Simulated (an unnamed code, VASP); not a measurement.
# Cross-check of SnPHO3 between VASP and the unnamed code

One calculation is typed for both programs; each brings its own data sets. How far apart do they land? The cell is taken from a series of runs on this material, whose earlier steps may have relaxed, scaled, displaced or heated it; both programs get it as it stands.

Program: the unnamed code. Level of theory: plane waves, with VASP 6.6.1 beside it; PBE0. Results are calculated unless marked as measured.

## Step 1: Starting point

Symmetry: Cc, No. 9, monoclinic system. Conventional cell: a = 7.076 Å, b = 12.347 Å, c = 4.682 Å, α = 90.00°, β = 120.93°, γ = 90.00°. Nearest to Sn lie 3 O at 2.17 to 2.24 Å. H has 1 P at 1.41 Å nearest. P has 1 H at 1.41 Å and 3 O at 1.54 to 1.55 Å nearest. O has 1 P at 1.54 Å and 1 Sn at 2.24 Å nearest. Nearest to O lie 1 P at 1.54 Å and 1 Sn at 2.17 Å. Nearest to O lie 1 P at 1.55 Å and 1 Sn at 2.19 Å. Farther neighbours and most contacts between anions are not listed.

Coordinates:

```cif
data_structure
_symmetry_space_group_name_H-M 'P 1'
_symmetry_Int_Tables_number 1
_cell_length_a 7.1153
_cell_length_b 7.1153
_cell_length_c 4.6819
_cell_angle_alpha 104.807
_cell_angle_beta 104.807
_cell_angle_gamma 120.368
_cell_volume 175.43
loop_
_atom_site_label
_atom_site_type_symbol
_atom_site_fract_x
_atom_site_fract_y
_atom_site_fract_z
_atom_site_occupancy
Sn1 Sn 0.03463 0.75762 0.94131 1
Sn2 Sn 0.75762 0.03463 0.44131 1
H3 H 0.41254 0.30196 0.89693 1
H4 H 0.30196 0.41254 0.39693 1
P5 P 0.63862 0.36570 0.10893 1
P6 P 0.36570 0.63862 0.60893 1
O7 O 0.76269 0.60704 0.41906 1
O8 O 0.60704 0.76269 0.91906 1
O9 O 0.56563 0.14316 0.17399 1
O10 O 0.14316 0.56563 0.67399 1
O11 O 0.79227 0.39886 0.91665 1
O12 O 0.39886 0.79227 0.41665 1
```

## Step 2: VASP: single point, PBE0

A single point takes one fixed geometry, so differences don't come from the geometry; what else differs is listed under the comparison.

Lines of VASP's logs that name or quote its potential files are left out.

The run reads the wave functions of an earlier VASP run, which isn't shown here.

File INCAR:

```
SYSTEM = SnPHO3
PREC = Accurate
ENCUT = 520
EDIFF = 1E-06
NELM = 100
ISMEAR = 0
SIGMA = 0.01
LREAL = .FALSE.
ALGO = Normal
LHFCALC = .TRUE.
AEXX = 0.25
GGA = PE
LASPH = .TRUE.
NBANDS = 50
PRECFOCK = Fast
LORBIT = 11
LWAVE = .FALSE.
LCHARG = .FALSE.
KPAR = 8
NCORE = 2
ISIF = 2
```

File POSCAR:

```
SnPHO3
1.0
    3.5378500000     -6.1734000000      0.0000000000
    3.5378500000      6.1734000000      0.0000000000
   -2.4064519505      0.0000000000      4.0161146174
Sn H P O
2 2 2 6
Direct
    0.0346348397      0.7576168482      0.9413116492
    0.7576168482      0.0346348397      0.4413116492
    0.4125363365      0.3019608886      0.8969282820
    0.3019608886      0.4125363365      0.3969282820
    0.6386177545      0.3656956079      0.1089343280
    0.3656956079      0.6386177545      0.6089343280
    0.7626875130      0.6070401173      0.4190579079
    0.6070401173      0.7626875130      0.9190579079
    0.5656347291      0.1431609431      0.1739910490
    0.1431609431      0.5656347291      0.6739910490
    0.7922713772      0.3988630448      0.9166467840
    0.3988630448      0.7922713772      0.4166467840
```

File KPOINTS:

```
Automatic mesh
0
Gamma
4 4 4
0 0 0
```

Potentials, in the order of the species: Sn_d, H, P and O (PBE family, release 64).

On the command line:

```sh
> mpirun -np 16 vasp_std
```

Numbers of over 12 decimals in the logs are rounded to 6 here.

Log:

```text
[banner, memory and clock lines left out]
running   16 mpi-ranks, on    1 nodes
 distrk:  each k-point on    2 cores,    8 groups
 distr:  one band on    2 cores,    1 groups

 POSCAR found type information on POSCAR SnH P O
 POSCAR found :  4 types and      12 ions
 LDA part: xc-table for (Slater+PW92), standard interpolation
 found WAVECAR, reading the header
 POSCAR, INCAR and KPOINTS ok, starting setup
 FFT: planning ... GRIDC
 FFT: planning ... GRID_SOFT
 FFT: planning ... GRID
 reading WAVECAR
 the WAVECAR file was read successfully
 initial charge from wavefunction
 entering main loop
       N       E                     dE             d eps       ncg     rms          rms(c)
DAV:   1    -0.965872682023E+02   -0.96587E+02   -0.14931E+00  3036   0.875E+00    0.197E+00
DAV:   2    -0.966309508660E+02   -0.43683E-01   -0.25771E-01  2904   0.239E+00    0.249E+00
DAV:   3    -0.966232609713E+02    0.76899E-02   -0.21221E-02  3840   0.110E+00    0.160E+00
DAV:   4    -0.966221007838E+02    0.11602E-02   -0.70453E-03  3312   0.480E-01    0.902E-01
DAV:   5    -0.966215657172E+02    0.53507E-03   -0.81304E-04  2960   0.174E-01    0.492E-01
DAV:   6    -0.966213543001E+02    0.21142E-03   -0.27595E-04  2896   0.984E-02    0.273E-01
DAV:   7    -0.966213033800E+02    0.50920E-04   -0.51780E-05  3696   0.550E-02    0.159E-01
DAV:   8    -0.966212843634E+02    0.19017E-04   -0.11259E-05  3264   0.357E-02    0.926E-02
DAV:   9    -0.966212798942E+02    0.44693E-05   -0.93270E-06  3264   0.216E-02    0.518E-02
DAV:  10    -0.966212791516E+02    0.74257E-06   -0.17243E-06  2264   0.999E-03
   1 F= -.96621279E+02 E0= -.96621279E+02  d E =-.188279E-13
```

Hardware: 16 MPI ranks of AMD EPYC 9R45 (Zen 5), shared host.

OUTCAR, selected parts (step 2):

```text
ion  position               nearest neighbor table
   1  0.035  0.758  0.941-  10 2.17  11 2.19   7 2.24  12 2.80   5 3.26
   2  0.758  0.035  0.441-   9 2.17  12 2.19   8 2.24  11 2.80   6 3.26
   3  0.413  0.302  0.897-   5 1.41
   4  0.302  0.413  0.397-   6 1.41
   5  0.639  0.366  0.109-   3 1.41   9 1.54   7 1.54  11 1.55   1 3.26
   6  0.366  0.639  0.609-   4 1.41  10 1.54   8 1.54  12 1.55   2 3.26
   7  0.763  0.607  0.419-   5 1.54   1 2.24
   8  0.607  0.763  0.919-   6 1.54   2 2.24
   9  0.566  0.143  0.174-   5 1.54   2 2.17
  10  0.143  0.566  0.674-   6 1.54   1 2.17
  11  0.792  0.399  0.917-   5 1.55   1 2.19   2 2.80
  12  0.399  0.792  0.417-   6 1.55   2 2.19   1 2.80

  LATTYP: Found a base centered monoclinic cell.
 ALAT       =     7.0757000000
 B/A-ratio  =     1.7449580960
 C/A-ratio  =     0.6616871829
 COS(beta)  =    -0.5139904634

 Subroutine GETGRP returns: Found  2 space group operations
 (whereof  1 operations were pure point group operations)

The static configuration has the point symmetry C_1 .
 The point group associated with its full space group is C_1h.

 Found     24 irreducible k-points:

   k-points           NKPTS =     24   k-points in BZ     NKDIM =     64   number of bands    NBANDS=     50

   dimension x,y,z NGX =    54 NGY =   54 NGZ =   36
   dimension x,y,z NGXF=   108 NGYF=  108 NGZF=   72

   ENCUT  =  520.0 eV  38.22 Ry    6.18 a.u.  13.23 13.23  8.71*2*pi/ulx,y,z

   NELECT =      76.0000    total number of electrons

 k-points in reciprocal lattice and weights: Automatic mesh
   0.00000000  0.00000000  0.00000000       0.016
   0.25000000  0.00000000  0.00000000       0.062
   0.50000000  0.00000000  0.00000000       0.031
   0.25000000  0.25000000  0.00000000       0.031
   0.50000000  0.25000000  0.00000000       0.062
  -0.25000000  0.25000000  0.00000000       0.031
   0.50000000  0.50000000  0.00000000       0.016
   0.00000000  0.00000000  0.25000000       0.031
   0.25000000  0.00000000  0.25000000       0.062
[...]
-0.25000000  0.25000000  0.50000000       0.031
   0.50000000  0.50000000  0.50000000       0.016

  exchange ACFDT corr.  =         0.00000000  see jH, gK, PRB 81, 115126

 average (electrostatic) potential at core
       1 -96.6757       2 -96.6757       3 -29.3168       4 -29.3168       5 -82.9885
       6 -82.9885       7 -65.3217       8 -65.3217       9 -65.4790      10 -65.4790
      11 -65.5291      12 -65.5291

 E-fermi :   1.6991

 k-point     1 :       0.0000    0.0000    0.0000
  band No.  band energies     occupation
    ...
     34      -1.0348      2.00000
     35      -0.6970      2.00000
     36      -0.6860      2.00000
     37       0.5710      2.00000
     38       1.6519      2.00000
     39       7.1225      0.00000
     40       8.4782      0.00000
     41       8.5365      0.00000
     42       8.7657      0.00000
     43       9.0012      0.00000
    ...

 k-point     2 :       0.2500    0.0000    0.0000
  band No.  band energies     occupation
    ...
     34      -0.8968      2.00000
     35      -0.7651      2.00000
     36      -0.6989      2.00000
     37       0.5766      2.00000
     38       1.5091      2.00000
     39       7.3741      0.00000
     40       8.2488      0.00000
     41       8.4375      0.00000
     42       8.8135      0.00000
     43       9.3119      0.00000
    ...

 k-point     3 :       0.5000    0.0000    0.0000
  band No.  band energies     occupation
    ...
     34      -0.9472      2.00000
     35      -0.8007      2.00000
     36      -0.6652      2.00000
     37       0.5847      2.00000
     38       1.3483      2.00000
     39       7.7385      0.00000
     40       7.9751      0.00000
     41       8.4198      0.00000
     42       9.0490      0.00000
     43       9.2837      0.00000
    ...

  Total       -3.2793870     -3.4857304     -2.8847727      0.0000000      0.0000000     -0.1666217
  in kB      -29.9504479    -31.8349706    -26.3464594      0.0000000      0.0000000     -1.5217459
  external PRESSURE =     -29.3772926 kB  Pullay stress =       0.0000000 kB

  energy-cutoff  :      520.00
  volume of cell :      175.43
      direct lattice vectors                 reciprocal lattice vectors
     3.537850000 -6.173400000  0.000000000     0.141328773 -0.080992646  0.084684063
     3.537850000  6.173400000  0.000000000     0.141328773  0.080992646  0.084684063
    -2.406451951  0.000000000  4.016114617     0.000000000  0.000000000  0.248996878

 POSITION                                       TOTAL-FORCE (eV/Angst)
 -----------------------------------------------------------------------------------
      0.53765      4.46326      3.78042        -0.209924     -0.232441     -0.304905
      1.74087     -4.46326      1.77236        -0.209924      0.232441     -0.304905
      0.36937     -0.68263      3.60217         0.136314     -0.236943      0.196224
      1.57260      0.68263      1.59411         0.136314      0.236943      0.196224
      3.29096     -1.68486      0.43749         0.109687     -0.284447      0.175734
      2.08774      1.68486      2.44555         0.109687      0.284447      0.175734
      3.83745     -0.96087      1.68298        -0.344484     -0.605296     -0.555522
      2.63422      0.96087      3.69104        -0.344484      0.605296     -0.555522
      2.08891     -2.60810      0.69877         0.731980      0.281146      0.004384
      0.88569      2.60810      2.70683         0.731980     -0.281146      0.004384
      2.00819     -2.42867      3.68136        -0.423573      0.538483      0.484085
      3.21141      2.42867      1.67330        -0.423573     -0.538483      0.484085
 -----------------------------------------------------------------------------------
    total drift:                               -0.000139     -0.000016      0.000651

  FREE ENERGIE OF THE ION-ELECTRON SYSTEM (eV)
  ---------------------------------------------------
  free  energy   TOTEN  =       -96.6212791516 eV

  energy  without entropy=      -96.6212791516  energy(sigma->0) =      -96.62127915

 total charge
# of ion       s       p       d       tot
------------------------------------------
    1        1.392   0.595  10.049  12.036
    2        1.392   0.595  10.049  12.036
    3        0.604   0.023   0.000   0.627
    4        0.604   0.023   0.000   0.627
    5        0.928   1.501   0.000   2.430
    6        0.928   1.501   0.000   2.430
    7        1.576   3.590   0.000   5.166
    8        1.576   3.590   0.000   5.166
    9        1.573   3.608   0.000   5.181
   10        1.573   3.608   0.000   5.181
   11        1.575   3.586   0.000   5.161
   12        1.575   3.586   0.000   5.161
--------------------------------------------------
tot         15.298  25.809  20.098  61.205

[... 3 further parts left out ...]
```

The run ends at a pressure of -2.94 GPa, with forces up to 0.89 eV/Å.

(Continued in part 2 of 2.)

[Lines on the potential files, build, host, timing and source positions are cut from VASP's logs without a mark.]

[Logs are printed without paths, hosts, clocks, repeated set-up lines and the standing remarks that a program may print on its own settings, such as how far it seeks lower states.]

[Hosts, paths, dates, database ids (printed as entryN), source tags and the programs' standing remarks are cut or masked in the printed files.]

[VASP runs that did not converge can be left out without a line of their own.]
